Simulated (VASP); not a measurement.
## CuSe2O5: pressure against volume, fitted and tested on a withheld row

System: CuSe2O5, 2 Cu, 4 Se and 10 O in the cell, space group C2/c. From the study “A VASP study of CuSe2O5 (PBEsol): structure first, properties next”.

Method: PBEsol, no spin polarisation; plane waves and PAW (Cu, Se, O) (VASP 6.6.1). Settings shared by all rows: PAW datasets (Cu, Se, O), PAW release PBE 64, 5×5×3 k-mesh, ENCUT 520 eV, ISMEAR 0, SIGMA 0.05 eV. Semilocal functionals usually underestimate gaps. Spin-orbit coupling is left out; it would split some degenerate bands. A metal found without U or exact exchange in such a compound may be an artefact of the functional and of the small cell. Magnetism was not tested. No search among competing phases was made, and a listed structure need not be the one stable at ambient conditions. All values are for a static lattice at zero temperature.

Each row is one run; the cell is scaled evenly and the fractional positions agree within 0.0002.

Results; the value marked ? is withheld:

| volume (Å³/atom) | pressure (GPa) |
| --- | --- |
| 13.032 | 9.42 |
| 13.31 | 5.95 |
| 13.587 | 2.84 |
| 13.864 | 0.07 |
| 14.142 | -2.42 |
| 14.419 | ? |
| 14.696 | -6.64 |

Q: Fit the rows given and predict the pressure at volume = 14.419 Å³/atom.

**Law.** The bulk modulus is B = −dP/d ln V, and it changes with volume, so the pressure is fitted as a parabola in u = ln(V/13.864). In symbols, P = c0 + c1 u + c2 u², with pressure in GPa.

**Fit.** Least squares on 6 rows gives c0 = 0.065861, c1 = -132.374 and c2 = 299.817.

```csv
volume (Å³/atom),u,computed,fit,computed − fit
13.032,-0.061888,9.42,9.407,0.013
13.31,-0.04078,5.95,5.963,-0.013
13.587,-0.020182,2.84,2.860,-0.020
13.864,0,0.07,0.066,0.004
14.142,0.019854,-2.42,-2.444,0.024
14.696,0.05828,-6.64,-6.631,-0.009
```

At V = 13.864, where u = 0, the slope gives B = −dP/d ln V = 132 GPa. The fit crosses zero pressure at u = 5.0e-4, V = 13.87 Å³/atom.

Shape and fractional positions are held, so this modulus can lie above that of a cell free to relax.

**Prediction.** At volume = 14.419 Å³/atom, u = 0.039251, so the law predicts -4.668 GPa. The computed value is -4.65 GPa, 0.018 above the prediction (0.4 % of it). The row lies between fitted rows, so this is an interpolation. The miss is about equal to the rms residual of the fit, 0.015.

Wall times in the study that this comes from, which may hold more runs than are used here (VASP, SCF, PBEsol, CuSe2O5, 16 atoms, k-mesh 5×5×3, cutoff 520 eV): 7 runs, 64 s to 1.9 min each, on 8 MPI ranks of AMD EPYC 7R43 (Zen 3), shared host.

[Lines on the potential files, build, host, timing and source positions are cut from VASP's logs without a mark.]

[Logs are printed without paths, hosts, clocks, repeated set-up lines and the standing remarks that a program may print on its own settings, such as how far it seeks lower states.]

[Hosts, paths, dates, database ids (printed as entryN), source tags and the programs' standing remarks are cut or masked in the printed files.]

[A measured line is paired with the nearest computed mode of its activity, which favours agreement.]

[In band tables of VASP the shares of atoms and orbitals are scaled to a sum of 1 inside the atoms' spheres.]
